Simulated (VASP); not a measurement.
# Hf2SnC under strain, part 5 of 5

How does the pressure of Hf2SnC answer to a change of volume? The bands are shown for each cell. All runs use PBEsol. Left out of this account: at least 1 further run (fields: a reference on another mesh). The start is a computed cell from the Materials Project.

VASP 6.6.1; PBEsol; plane waves and PAW (Hf_pv, Sn_d, C).

Still holding for the runs below: Spin-orbit coupling is off here; it can split and shift levels that hold much weight on Hf and Sn by tenths of an eV or more.

So far, pressure (GPa): step 2 (bands, cell as listed) -2.95; step 4 (cell volume +8.0 %) -13.2; step 5 (bands, sheared, principal strains -2.1, -0.2, +2.4 %) -2.70; step 6 (cell volume -4.0 %) 4.05; step 7 (cell volume -8.0 %) 12.7.

## (8) Bands, atoms displaced by up to 0.27 Å

In the first cell the atoms are moved off their sites at random; since the same shifts repeat in every cell, this is a frozen displacement of whole sublattices.

The input, INCAR:

```
SYSTEM = Hf2SnC
PREC = Accurate
ENCUT = 520
EDIFF = 1E-06
NELM = 100
ISMEAR = -1
SIGMA = 0.05
LREAL = .FALSE.
ALGO = Normal
GGA = PS
NBANDS = 59
LASPH = .TRUE.
LORBIT = 11
LWAVE = .FALSE.
LCHARG = .FALSE.
KPAR = 8
```

The input, POSCAR:

```
Hf2SnC
1.0
    3.3267918323      0.0000000000      0.0000000000
   -1.6633959161      2.8810862398      0.0000000000
    0.0000000000      0.0000000000     14.4162795200
Hf Sn C
4 2 2
Direct
    0.3661040000      0.6661420000      0.0838150000
    0.6551360000      0.3024540000      0.5759150000
    0.6347170000      0.2931060000      0.9285690000
    0.3956810000      0.6994890000      0.4158180000
    0.2643850000      0.5964540000      0.7401690000
    0.6555670000      0.3008330000      0.2490050000
    0.0489430000      0.0229150000     -0.0007660000
   -0.0015310000     -0.0002160000      0.5001570000
```

The input, KPOINTS:

```
Automatic mesh
0
Gamma
10 10 2
0 0 0
```

The input, KPOINTS_OPT:

```
Line mode
12
Line-mode
Reciprocal
  0.00000000   0.00000000   0.00000000 GAMMA
  0.50000000   0.00000000   0.00000000 M

  0.50000000   0.00000000   0.00000000 M
  0.33333333   0.33333333   0.00000000 K

  0.33333333   0.33333333   0.00000000 K
  0.00000000   0.00000000   0.00000000 GAMMA

  0.00000000   0.00000000   0.00000000 GAMMA
  0.00000000   0.00000000   0.50000000 A

  0.00000000   0.00000000   0.50000000 A
  0.50000000   0.00000000   0.50000000 L

  0.50000000   0.00000000   0.50000000 L
  0.33333333   0.33333333   0.50000000 H

  0.33333333   0.33333333   0.50000000 H
  0.00000000   0.00000000   0.50000000 A

  0.50000000   0.00000000   0.50000000 L
  0.50000000   0.00000000   0.00000000 M

  0.33333333   0.33333333   0.00000000 K
  0.33333333   0.33333333   0.50000000 H
```

PAW data sets: Hf_pv, Sn_d and C (PBE family, release 64).

On the command line:

```sh
$ mpirun -np 8 vasp_std
```

Log:

```text
[... set-up lines as in an earlier step ...]
 entering main loop
       N       E                     dE             d eps       ncg     rms          rms(c)
DAV:   1     0.708566130995E+03    0.70857E+03   -0.35295E+04 13147   0.164E+03
DAV:   2     0.241965248040E+02   -0.68437E+03   -0.63819E+03 12384   0.494E+02
DAV:   3    -0.787856256411E+02   -0.10298E+03   -0.98004E+02 13863   0.146E+02
DAV:   4    -0.852500203055E+02   -0.64644E+01   -0.63464E+01 15693   0.359E+01
DAV:   5    -0.854650340877E+02   -0.21501E+00   -0.21439E+00 15720   0.704E+00    0.117E+02
DAV:   6    -0.752788753660E+02    0.10186E+02   -0.24501E+01 14642   0.189E+01    0.653E+01
DAV:   7    -0.756205050537E+02   -0.34163E+00   -0.77781E+00 14737   0.874E+00    0.226E+01
DAV:   8    -0.755810811697E+02    0.39424E-01   -0.23966E+00 15634   0.475E+00    0.448E+00
DAV:   9    -0.755510235052E+02    0.30058E-01   -0.22470E+00 16428   0.382E+00    0.389E+00
DAV:  10    -0.754417404777E+02    0.10928E+00   -0.37272E-01 15452   0.169E+00    0.157E+00
DAV:  11    -0.754379363471E+02    0.38041E-02   -0.71750E-02 18104   0.130E+00    0.544E-01
DAV:  12    -0.754350090370E+02    0.29273E-02   -0.23273E-02 15471   0.611E-01    0.415E-01
DAV:  13    -0.754348167716E+02    0.19227E-03   -0.31095E-03 13972   0.207E-01    0.336E-01
DAV:  14    -0.754348355517E+02   -0.18780E-04   -0.28936E-04 17602   0.593E-02    0.288E-01
DAV:  15    -0.754347488771E+02    0.86675E-04   -0.15850E-04 15164   0.559E-02    0.125E-01
DAV:  16    -0.754347453591E+02    0.35180E-05   -0.44020E-05 14338   0.233E-02    0.427E-02
DAV:  17    -0.754347451903E+02    0.16879E-06   -0.27999E-06 14402   0.802E-03
   1 F= -.75434745E+02 E0= -.75424335E+02  d E =-.208198E-01
 Start KPOINTS_OPT (optional k-point list driver)
k-point batch [1-104\108]
       N       E                     dE             ncg
DAV:   1     0.362477775205E+04   -0.19108E+06    13385
DAV:   2    -0.667543319560E+05   -0.70379E+05    12352
DAV:   3    -0.772868451837E+05   -0.10533E+05    13987
DAV:   4    -0.779444762373E+05   -0.65763E+03    15488
DAV:   5    -0.779670271758E+05   -0.22551E+02    15784
DAV:   6    -0.779679373187E+05   -0.91014E+00    16318
DAV:   7    -0.779679782994E+05   -0.40981E-01    18229
DAV:   8    -0.779679785485E+05   -0.24908E-03    15771
DAV:   9    -0.779679785527E+05   -0.42182E-05    10821
DAV:  10    -0.779679785539E+05   -0.12117E-05    10031
DAV:  11    -0.779679785545E+05   -0.55271E-06     9410
k-point batch [105-108\108]
       N       E                     dE             ncg
DAV:   1     0.192369383432E+06   -0.12038E+05      507
DAV:   2     0.189707623049E+06   -0.26618E+04      480
DAV:   3     0.189296950569E+06   -0.41067E+03      548
DAV:   4     0.189272866388E+06   -0.24084E+02      584
DAV:   5     0.189272073607E+06   -0.79278E+00      584
DAV:   6     0.189272040433E+06   -0.33174E-01      616
DAV:   7     0.189272038902E+06   -0.15303E-02      680
DAV:   8     0.189272038888E+06   -0.14014E-04      632
DAV:   9     0.189272038887E+06   -0.91013E-06      384
```

Wall time 3.7 min (8 MPI ranks of Intel Xeon 6975P-C (Granite Rapids), shared host); peak memory 9 GiB; 24 min of CPU time.

OUTCAR, selected parts (step 8):

```text
   NELECT =      76.0000    total number of electrons

 E-fermi :   7.3213

 k-point     1 :       0.0000    0.0000    0.0000
  band No.  band energies     occupation
    ...
     30       3.4931      2.00000
     31       3.5592      2.00000
     32       3.6950      2.00000
     33       3.8342      2.00000
     34       4.5216      2.00000
     35       7.6548      0.00253
     36       7.7441      0.00043
     37       7.8886      0.00002
     38       7.9456      0.00001
     39       8.0647      0.00000
    ...

  Total        4.1869688      1.1976784      5.9594334      1.5620477      0.5247990     -1.0250122
  in kB       48.5484347     13.8872335     69.1003855     18.1121416      6.0851115    -11.8851465
  external PRESSURE =      43.8453512 kB  Pullay stress =       0.0000000 kB

 POSITION                                       TOTAL-FORCE (eV/Angst)
 -----------------------------------------------------------------------------------
      0.10989      1.91921      1.20830        -0.326383      0.156746      1.440380
      1.67640      0.87140      8.30255        -0.050000      1.079209      1.781110
      1.62402      0.84446     13.38651         2.794378      2.282301     -4.360998
      0.15282      2.01529      5.99455        -1.646977     -1.356394     -1.372706
     -0.11259      1.71844     10.67048         0.267129      0.255205      1.087190
      1.68053      0.86673      3.58973         0.141158      0.314665      0.115683
      0.12471      0.06602     14.40524        -2.657513     -2.640004      1.949812
      1.65866      2.88046      7.21040         1.478208     -0.091730     -0.640473
 -----------------------------------------------------------------------------------
    total drift:                                0.000663      0.000597      0.001398

  FREE ENERGIE OF THE ION-ELECTRON SYSTEM (eV)
  ---------------------------------------------------
  free  energy   TOTEN  =       -75.4347451903 eV

  energy  without entropy=      -75.4139254123  energy(sigma->0) =      -75.42433530

[... 5 parts as in an earlier step ...]

[... 12 further parts left out ...]
```

Numbers from this step:

* SCF cycles: 17
* irreducible k-points: 104
* symmetry operations: 1
* free energy (TOTEN): -75.4347 eV
* energy at zero smearing: -75.4243 eV
* Fermi energy: 7.321 eV
* pressure: 4.385 GPa

The electronic bands at the labelled points (eV, zero at the Fermi level; # counts the bands kept in this run):

| point | #11 | #12 | #13 | #14 | #15 | #16 | #17 | #18 |
| --- | --- | --- | --- | --- | --- | --- | --- | --- |
| Γ | 0.33 | 0.42 | 0.57 | 0.62 | 0.74 | 1.33 | 1.97 | 2.36 |
| 0.55 of the way | -1.68 | -1.38 | -1.02 | -0.62 | 0.94 | 1.10 | 1.53 | 1.71 |
| M | -2.33 | -2.18 | -2.13 | -1.84 | 1.06 | 1.69 | 2.17 | 2.23 |
| 0.45 of the way | -2.20 | -2.10 | -1.92 | -1.36 | -0.18 | 0.61 | 1.18 | 1.70 |
| K | -2.51 | -2.33 | -2.17 | -1.91 | -0.70 | 0.44 | 0.90 | 1.00 |
| 0.45 of the way | -1.81 | -1.27 | -0.99 | -0.64 | -0.10 | 0.16 | 0.76 | 1.80 |
| Γ | 0.33 | 0.42 | 0.57 | 0.62 | 0.74 | 1.33 | 1.97 | 2.36 |
| 0.45 of the way | 0.33 | 0.44 | 0.59 | 0.63 | 0.79 | 1.28 | 2.00 | 2.32 |
| A | 0.32 | 0.45 | 0.60 | 0.65 | 0.93 | 1.16 | 2.04 | 2.26 |
| 0.45 of the way | -1.22 | -1.13 | -0.23 | -0.06 | 1.05 | 1.08 | 1.22 | 1.41 |
| L | -2.33 | -2.18 | -2.11 | -1.85 | 1.44 | 1.71 | 1.81 | 2.14 |
| 0.45 of the way | -2.24 | -2.10 | -1.74 | -1.50 | 0.10 | 0.37 | 1.02 | 1.44 |
| H | -2.62 | -2.55 | -2.05 | -1.86 | -0.23 | 0.08 | 0.56 | 0.74 |
| 0.45 of the way | -1.75 | -1.49 | -0.77 | -0.50 | -0.25 | -0.09 | 1.40 | 1.62 |
| A | 0.32 | 0.45 | 0.60 | 0.65 | 0.93 | 1.16 | 2.04 | 2.26 |
| jump to L | -2.33 | -2.18 | -2.11 | -1.85 | 1.44 | 1.71 | 1.81 | 2.14 |
| 0.45 of the way | -2.33 | -2.18 | -2.12 | -1.84 | 1.23 | 1.72 | 1.99 | 2.19 |
| M | -2.33 | -2.18 | -2.13 | -1.84 | 1.06 | 1.69 | 2.17 | 2.23 |
| jump to K | -2.51 | -2.33 | -2.17 | -1.91 | -0.70 | 0.44 | 0.90 | 1.00 |
| 0.45 of the way | -2.56 | -2.42 | -2.11 | -1.89 | -0.56 | 0.40 | 0.62 | 0.96 |
| H | -2.62 | -2.55 | -2.05 | -1.86 | -0.23 | 0.08 | 0.56 | 0.74 |

Of the projections kept (Hf, Sn, C), the largest for each band there, as a share of the weight inside these atoms' spheres; weight between the spheres isn't counted:

| point | #11 | #12 | #13 | #14 | #15 | #16 | #17 | #18 |
| --- | --- | --- | --- | --- | --- | --- | --- | --- |
| Γ | Hf 0.98 | Hf 0.96 | Hf 0.94 | Hf 0.98 | Hf 0.94 | Hf 0.97 | Hf 0.91 | Hf 0.92 |
| M | Hf 0.83 | Hf 0.95 | Hf 0.56 | Hf 0.68 | Hf 0.78 | Hf 0.50 | Hf 0.72 | Hf 0.46 |
| K | Sn 0.54 | Hf 0.40 | Hf 0.63 | Hf 0.64 | Hf 0.94 | Hf 0.80 | Hf 0.80 | Hf 0.79 |
| Γ | Hf 0.98 | Hf 0.96 | Hf 0.94 | Hf 0.98 | Hf 0.94 | Hf 0.97 | Hf 0.91 | Hf 0.92 |
| A | Hf 0.98 | Hf 0.99 | Hf 0.99 | Hf 0.98 | Hf 0.92 | Hf 0.91 | Hf 0.92 | Hf 0.91 |
| L | Hf 0.83 | Hf 0.92 | Hf 0.61 | Hf 0.68 | Hf 0.71 | Hf 0.62 | Hf 0.60 | Sn 0.49 |

Force by atom:

| atom | x (eV/Å) | y (eV/Å) | z (eV/Å) | size |
| --- | --- | --- | --- | --- |
| Hf1 | -0.33 | 0.16 | 1.44 | 1.49 |
| Hf2 | -0.05 | 1.08 | 1.78 | 2.08 |
| Hf3 | 2.79 | 2.28 | -4.36 | 5.66 |
| Hf4 | -1.65 | -1.36 | -1.37 | 2.54 |
| Sn5 | 0.27 | 0.26 | 1.09 | 1.15 |
| Sn6 | 0.14 | 0.31 | 0.12 | 0.36 |
| C7 | -2.66 | -2.64 | 1.95 | 4.22 |
| C8 | 1.48 | -0.09 | -0.64 | 1.61 |

 The pressure is 4.38 GPa, and the symmetry operations fall from 24 to 1.

## (9) The runs together

```
                                         cell     mesh  pressure (GPa)  gap (eV)
                               cell as listed  10×10×2           -2.95      none
                            volume times 1.04  10×10×2           -8.60      none
                            volume times 1.08  10×10×2          -13.17      none
sheared, principal strains -2.1, -0.2, +2.4 %  10×10×2           -2.70      none
                            volume times 0.96  10×10×2            4.05      none
                            volume times 0.92  10×10×2           12.69      none
              atoms displaced by up to 0.27 Å  10×10×2            4.38      none
```

## (10) What came out

| Item | Value |
| --- | --- |
| pressure, cell as listed | -2.95 GPa |
| pressure, volume times 1.04 | -8.60 GPa |
| pressure, volume times 1.08 | -13.2 GPa |
| pressure, sheared, principal strains -2.1, -0.2, +2.4 % | -2.70 GPa |
| pressure, volume times 0.96 | 4.05 GPa |
| pressure, volume times 0.92 | 12.7 GPa |
| pressure, atoms displaced by up to 0.27 Å | 4.38 GPa |
| bulk modulus at the listed volume, shape and positions held | 159 GPa |

What this shows: The slope of pressure against ln V at the listed volume gives a bulk modulus of 159 GPa at fixed shape and positions, above that of a cell free to relax. The atoms were not relaxed in the changed cells. Spin-orbit coupling is left out, and with elements this heavy it would split and shift bands near the Fermi level.

[Lines on the potential files, build, host, timing and source positions are cut from VASP's logs without a mark.]

[Logs are printed without paths, hosts, clocks, repeated set-up lines and the standing remarks that a program may print on its own settings, such as how far it seeks lower states.]

[Hosts, paths, dates, database ids (printed as entryN), source tags and the programs' standing remarks are cut or masked in the printed files.]

[A measured line is paired with the nearest computed mode of its activity, which favours agreement.]

[In band tables of VASP the shares of atoms and orbitals are scaled to a sum of 1 inside the atoms' spheres.]
